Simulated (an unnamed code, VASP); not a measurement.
# HfO2: VASP beside the unnamed code, part 2 of 3

One calculation is typed for both programs; each brings its own data sets. How far apart do they land? The cell is taken from a series of runs on this material, whose earlier steps may have relaxed, scaled, displaced or heated it; both programs get it as it stands.

VASP 6.6.1 and the unnamed code.

So far: Set-up; the unnamed code: zone-centre phonons, LDA.

## Step 3: VASP: zone-centre phonons, LDA

Level of this step: LDA; plane waves and PAW (O, Hf_pv) (VASP).

The same cell, functional (in two slightly different forms) and mesh now go to VASP, with its own data sets.

Lines of VASP's logs that name or quote its potential files are left out.

Input file INCAR:

```
SYSTEM = HfO2
PREC = Accurate
ENCUT = 600
EDIFF = 1E-08
NELM = 120
ISMEAR = 0
SIGMA = 0.01
LREAL = .FALSE.
ALGO = Normal
GGA = CA
NBANDS = 17
LASPH = .TRUE.
LORBIT = 11
LWAVE = .FALSE.
LCHARG = .FALSE.
ISIF = 2
IBRION = 8
LEPSILON = .TRUE.
GGA_COMPAT = .FALSE.
EFERMI = MIDGAP
KPAR = 2
```

Input file POSCAR:

```
HfO2
1.0
    0.0000000000      2.4258402623      2.5336216773
    2.4258402623      0.0000000000      2.5336216773
    2.4258402623      2.4258402623      0.0000000000
O Hf
2 1
Direct
    0.2500000000      0.2500000000      0.2500000000
    0.7500000000      0.7500000000      0.7500000000
    0.0000000000      0.0000000000      0.0000000000
```

Input file KPOINTS:

```
Automatic mesh
0
Gamma
8 8 8
0 0 0
```

PAW data sets: O and Hf_pv (LDA family, release 64).

Command:

```
$ mpirun -np 2 vasp_std
```

The program printed:

```text
[banner, memory and clock lines left out]
running    2 mpi-ranks, on    1 nodes
 distrk:  each k-point on    1 cores,    2 groups
 distr:  one band on    1 cores,    1 groups

 POSCAR found type information on POSCAR O Hf
 POSCAR found :  2 types and       3 ions
 LDA part: xc-table for (Slater(with rela. corr.)+CA(PZ))
 , standard interpolation
 POSCAR, INCAR and KPOINTS ok, starting setup
 FFT: planning ... GRIDC
 FFT: planning ... GRID_SOFT
 FFT: planning ... GRID
 WAVECAR not read
 entering main loop
       N       E                     dE             d eps       ncg     rms          rms(c)
DAV:   1     0.100792871113E+03    0.10079E+03   -0.14133E+04  2006   0.145E+03
DAV:   2    -0.346002035800E+02   -0.13539E+03   -0.13092E+03  2612   0.319E+02
DAV:   3    -0.385234037276E+02   -0.39232E+01   -0.39122E+01  2372   0.493E+01
DAV:   4    -0.385446532227E+02   -0.21249E-01   -0.21245E-01  2521   0.390E+00
DAV:   5    -0.385447844175E+02   -0.13119E-03   -0.13119E-03  2442   0.287E-01    0.597E+01
DAV:   6    -0.331659334523E+02    0.53789E+01   -0.21497E+01  2048   0.345E+01    0.493E+01
DAV:   7    -0.330304945064E+02    0.13544E+00   -0.65203E-01  2307   0.708E+00    0.311E+01
DAV:   8    -0.329878376844E+02    0.42657E-01   -0.15657E-01  2076   0.382E+00    0.743E+00
DAV:   9    -0.329767287513E+02    0.11109E-01   -0.33095E-02  2129   0.157E+00    0.241E+00
DAV:  10    -0.329763973259E+02    0.33143E-03   -0.19968E-03  2417   0.356E-01    0.800E-02
DAV:  11    -0.329763955360E+02    0.17899E-05   -0.11373E-04  2470   0.894E-02    0.466E-02
DAV:  12    -0.329763960612E+02   -0.52516E-06   -0.48653E-06  2428   0.178E-02    0.222E-02
DAV:  13    -0.329763961165E+02   -0.55359E-07   -0.14628E-07  2521   0.338E-03    0.147E-03
DAV:  14    -0.329763961184E+02   -0.18717E-08   -0.24500E-09  1496   0.437E-04
   1 F= -.32976396E+02 E0= -.32976396E+02  d E =0.000000E+00
 Linear response reoptimize wavefunctions to high precision
DAV:   1    -0.329763961189E+02   -0.48340E-09   -0.65526E-10  1621   0.245E-04
DAV:   2    -0.329763961189E+02   -0.20009E-10   -0.57589E-11  1164   0.637E-05
 Linear response G [H, r] |phi>, progress :
  Direction:   1
       N       E                     dE             d eps       ncg     rms
RMM:   1    -0.917987822025E+02   -0.91799E+02    0.74630E+02  2965   0.187E+02
RMM:   2    -0.900140961962E+02    0.17847E+01   -0.17138E+01  3209   0.285E+01
RMM:   3    -0.900347182763E+02   -0.20622E-01   -0.78504E-01  3997   0.374E+00
RMM:   4    -0.900411628740E+02   -0.64446E-02   -0.55417E-02  4086   0.798E-01
RMM:   5    -0.900417714941E+02   -0.60862E-03   -0.37548E-03  4143   0.185E-01
RMM:   6    -0.900418015679E+02   -0.30074E-04   -0.30917E-04  4110   0.454E-02
RMM:   7    -0.900418037029E+02   -0.21350E-05   -0.50611E-06  4097   0.128E-02
RMM:   8    -0.900418036207E+02    0.82263E-07    0.55863E-04  3757   0.452E-03
RMM:   9    -0.900418035808E+02    0.39821E-07    0.50493E-04  3590   0.244E-03
RMM:  10    -0.900418034829E+02    0.97933E-07    0.18986E-04  3421   0.180E-03
RMM:  11    -0.900418034827E+02    0.18369E-09    0.36314E-05  3052   0.163E-03
RMM:  12    -0.900418035141E+02   -0.31335E-07   -0.74274E-06  2799   0.156E-03
RMM:  13    -0.900418035169E+02   -0.28213E-08   -0.72555E-05  2699   0.154E-03
RMM:  14    -0.900418035431E+02   -0.26222E-07   -0.26282E-05  2640   0.151E-03
 Linear response G [H, r] |phi>, progress :
  Direction:   2
       N       E                     dE             d eps       ncg     rms
RMM:   1    -0.898157513247E+02   -0.89816E+02    0.71578E+02  2954   0.184E+02
RMM:   2    -0.882496089994E+02    0.15661E+01   -0.16338E+01  3202   0.278E+01
RMM:   3    -0.882682960937E+02   -0.18687E-01   -0.71786E-01  4005   0.370E+00
RMM:   4    -0.882719739432E+02   -0.36778E-02   -0.47460E-02  4063   0.785E-01
RMM:   5    -0.882725193728E+02   -0.54543E-03   -0.52540E-03  4143   0.198E-01
RMM:   6    -0.882725559257E+02   -0.36553E-04   -0.44060E-04  4097   0.487E-02
RMM:   7    -0.882725591509E+02   -0.32252E-05   -0.54047E-05  4085   0.131E-02
RMM:   8    -0.882725589184E+02    0.23252E-06   -0.20523E-05  3772   0.423E-03
RMM:   9    -0.882725586583E+02    0.26010E-06    0.95188E-05  3567   0.203E-03
RMM:  10    -0.882725583540E+02    0.30432E-06   -0.18087E-05  3395   0.142E-03
RMM:  11    -0.882725583139E+02    0.40086E-07   -0.13304E-04  3081   0.123E-03
RMM:  12    -0.882725590116E+02   -0.69766E-06   -0.15896E-04  2789   0.119E-03
RMM:  13    -0.882725585637E+02    0.44788E-06   -0.32646E-04  2693   0.116E-03
RMM:  14    -0.882725586483E+02   -0.84618E-07   -0.14801E-04  2616   0.115E-03
 Linear response G [H, r] |phi>, progress :
  Direction:   3
       N       E                     dE             d eps       ncg     rms
RMM:   1    -0.897157260086E+02   -0.89716E+02    0.75567E+02  2992   0.186E+02
RMM:   2    -0.889809383594E+02    0.73479E+00   -0.18253E+01  3185   0.288E+01
RMM:   3    -0.890027323471E+02   -0.21794E-01   -0.78263E-01  3912   0.380E+00
[...]
RMM:   1    -0.358382102652E+00   -0.35838E+00   -0.14344E+00  6675   0.372E+00
RMM:   2    -0.365727930589E+00   -0.73458E-02   -0.10619E-02  5171   0.635E-01    0.166E+00
RMM:   3    -0.356385614993E+00    0.93423E-02   -0.65643E-03  4902   0.595E-01    0.846E-01
RMM:   4    -0.361700554660E+00   -0.53149E-02   -0.72645E-03  5396   0.614E-01    0.166E-01
[...]
RMM:   5    -0.361735109758E+00    0.26235E-03   -0.39552E-05  8690   0.379E-02    0.270E-02
RMM:   6    -0.361698872949E+00    0.36237E-04   -0.17007E-06  9327   0.635E-03    0.262E-02
RMM:   7    -0.361693540149E+00    0.53328E-05   -0.10233E-07  9257   0.156E-03    0.145E-02
RMM:   8    -0.361691207227E+00    0.23329E-05   -0.72365E-08  8720   0.188E-03    0.897E-03
RMM:   9    -0.361693896229E+00   -0.26890E-05   -0.93252E-09  9309   0.401E-04    0.258E-03
RMM:  10    -0.361694398818E+00   -0.50259E-06   -0.29832E-09  9973   0.126E-04    0.143E-04
RMM:  11    -0.361694392526E+00    0.62925E-08    0.12016E-08  9940   0.852E-05    0.711E-04
 first order change of Fermi-energy  -0.91664E-04
 force on displaced ion       1 direction 1 : -15.082   0.000  -0.000
 Born effective charge ion    1 direction 1 :  -2.739   0.000   0.000
 Linear response progress:
  Degree of freedom:   2/  4
       N       E                     dE             d eps       ncg     rms          rms(c)
RMM:   1    -0.371094237714E+00   -0.37109E+00    0.22345E-01  6909   0.384E+00
RMM:   2    -0.358351677281E+00    0.12743E-01   -0.11199E-02  5045   0.706E-01    0.876E-01
RMM:   3    -0.359597175008E+00   -0.12455E-02   -0.10382E-03  4646   0.204E-01    0.518E-01
RMM:   4    -0.361861623182E+00   -0.22644E-02   -0.93093E-04  4760   0.199E-01    0.546E-02
RMM:   5    -0.361587557973E+00    0.27407E-03   -0.42155E-05  5491   0.395E-02    0.281E-02
RMM:   6    -0.361545452151E+00    0.42106E-04   -0.17854E-06  5781   0.645E-03    0.268E-02
RMM:   7    -0.361537649761E+00    0.78024E-05   -0.12431E-07  5758   0.182E-03    0.131E-02
RMM:   8    -0.361533740026E+00    0.39097E-05   -0.56151E-08  5460   0.168E-03    0.722E-03
RMM:   9    -0.361536252929E+00   -0.25129E-05   -0.12876E-08  5819   0.371E-04    0.196E-03
RMM:  10    -0.361536676474E+00   -0.42355E-06   -0.74890E-09  6207   0.129E-04    0.449E-04
RMM:  11    -0.361536551493E+00    0.12498E-06   -0.38003E-08  6231   0.895E-05    0.578E-04
RMM:  12    -0.361536509216E+00    0.42277E-07   -0.63345E-08  6308   0.748E-05    0.965E-05
RMM:  13    -0.361536507016E+00    0.22003E-08   -0.44802E-08  6000   0.682E-05    0.190E-06
 first order change of Fermi-energy   0.91961E-04
 force on displaced ion       1 direction 3 :  -0.000  -0.000 -12.308
 Born effective charge ion    1 direction 3 :   0.000   0.000  -2.891
 Linear response progress:
  Degree of freedom:   3/  4
       N       E                     dE             d eps       ncg     rms          rms(c)
RMM:   1    -0.229609380433E+00   -0.22961E+00    0.22760E+00  3973   0.951E+00
RMM:   2    -0.220920388175E+00    0.86890E-02   -0.27837E-02  4865   0.113E+00    0.932E-01
RMM:   3    -0.220180093939E+00    0.74029E-03   -0.10044E-03  5919   0.148E-01    0.487E-01
RMM:   4    -0.219591436414E+00    0.58866E-03   -0.10836E-04  6390   0.577E-02    0.215E-01
RMM:   5    -0.219274132665E+00    0.31730E-03   -0.17944E-05  6599   0.264E-02    0.232E-02
RMM:   6    -0.219291302188E+00   -0.17170E-04   -0.23464E-06  6418   0.881E-03    0.175E-02
RMM:   7    -0.219294351065E+00   -0.30489E-05   -0.37050E-07  7013   0.202E-03    0.130E-02
RMM:   8    -0.219292888595E+00    0.14625E-05   -0.72354E-06  6627   0.773E-04    0.305E-04
RMM:   9    -0.219292535551E+00    0.35304E-06   -0.49523E-06  7272   0.321E-04    0.147E-04
RMM:  10    -0.219292815251E+00   -0.27970E-06   -0.27617E-06  6813   0.159E-04    0.272E-05
RMM:  11    -0.219292836282E+00   -0.21032E-07   -0.13507E-06  7176   0.110E-04    0.303E-05
RMM:  12    -0.219292844253E+00   -0.79705E-08   -0.67517E-07  7101   0.891E-05    0.269E-05
RMM:  13    -0.219292852935E+00   -0.86822E-08   -0.39536E-07  6523   0.816E-05    0.249E-05
RMM:  14    -0.219292856043E+00   -0.31080E-08   -0.15819E-07  5766   0.773E-05    0.103E-05
RMM:  15    -0.219292856634E+00   -0.59041E-09   -0.98129E-08  5447   0.755E-05    0.136E-06
 first order change of Fermi-energy   0.10310E-03
 force on displaced ion       3 direction 1 :  -8.641   0.000   0.000
 Born effective charge ion    3 direction 1 :   5.478   0.000   0.000
 Linear response progress:
  Degree of freedom:   4/  4
       N       E                     dE             d eps       ncg     rms          rms(c)
RMM:   1    -0.228907628717E+00   -0.22891E+00    0.23309E+00  2522   0.954E+00
RMM:   2    -0.220404868145E+00    0.85028E-02   -0.27958E-02  3019   0.114E+00    0.101E+00
RMM:   3    -0.219613150586E+00    0.79172E-03   -0.99690E-04  3593   0.151E-01    0.546E-01
RMM:   4    -0.218976644397E+00    0.63651E-03   -0.11411E-04  3845   0.625E-02    0.224E-01
RMM:   5    -0.218678305603E+00    0.29834E-03   -0.16549E-05  4036   0.249E-02    0.239E-02
RMM:   6    -0.218699778829E+00   -0.21473E-04   -0.25257E-06  3876   0.935E-03    0.182E-02
RMM:   7    -0.218702286069E+00   -0.25072E-05   -0.10393E-06  4264   0.219E-03    0.132E-02
RMM:   8    -0.218700872926E+00    0.14131E-05   -0.55636E-06  4029   0.805E-04    0.222E-04
RMM:   9    -0.218700496633E+00    0.37629E-06   -0.41544E-06  4354   0.343E-04    0.388E-04
RMM:  10    -0.218700709541E+00   -0.21291E-06   -0.27641E-06  4228   0.179E-04    0.455E-05
RMM:  11    -0.218700746690E+00   -0.37149E-07   -0.13379E-06  4383   0.126E-04    0.251E-05
RMM:  12    -0.218700766061E+00   -0.19371E-07   -0.68564E-07  4213   0.106E-04    0.326E-05
RMM:  13    -0.218700771167E+00   -0.51058E-08   -0.35884E-07  3647   0.965E-05    0.353E-05
RMM:  14    -0.218700774034E+00   -0.28674E-08   -0.27377E-07  3349   0.919E-05    0.205E-05
[...]
RMM:  18    -0.218700778510E+00    0.51311E-09   -0.21376E-07  2849   0.881E-05    0.419E-06
RMM:  19    -0.218700779034E+00   -0.52365E-09   -0.21265E-07  2804   0.881E-05    0.296E-06
RMM:  20    -0.218700779336E+00   -0.30223E-09   -0.20409E-07  2796   0.880E-05    0.892E-07
RMM:  21    -0.218700779277E+00    0.59840E-10   -0.21346E-07  2771   0.880E-05    0.139E-06
RMM:  22    -0.218700779481E+00   -0.20441E-09   -0.20557E-07  2763   0.879E-05    0.503E-07
RMM:  23    -0.218700779663E+00   -0.18196E-09   -0.21468E-07  2798   0.879E-05    0.401E-07
RMM:  24    -0.218700779672E+00   -0.89188E-11   -0.20369E-07  2784   0.879E-05    0.132E-07
RMM:  25    -0.218700779718E+00   -0.46123E-10   -0.21290E-07  2792   0.879E-05    0.890E-08
 first order change of Fermi-energy  -0.93412E-04
 force on displaced ion       3 direction 3 :   0.000   0.000  -8.552
 Born effective charge ion    3 direction 3 :   0.000   0.000   5.781
 Born effective charges drift removed
 Linear response finished
```

(Part 2 of 3 ends here.)

[Lines on the potential files, build, host, timing and source positions are cut from VASP's logs without a mark.]

[Logs are printed without paths, hosts, clocks, repeated set-up lines and the standing remarks that a program may print on its own settings, such as how far it seeks lower states.]

[Hosts, paths, dates, database ids (printed as entryN), source tags and the programs' standing remarks are cut or masked in the printed files.]

[VASP runs that did not converge can be left out without a line of their own.]
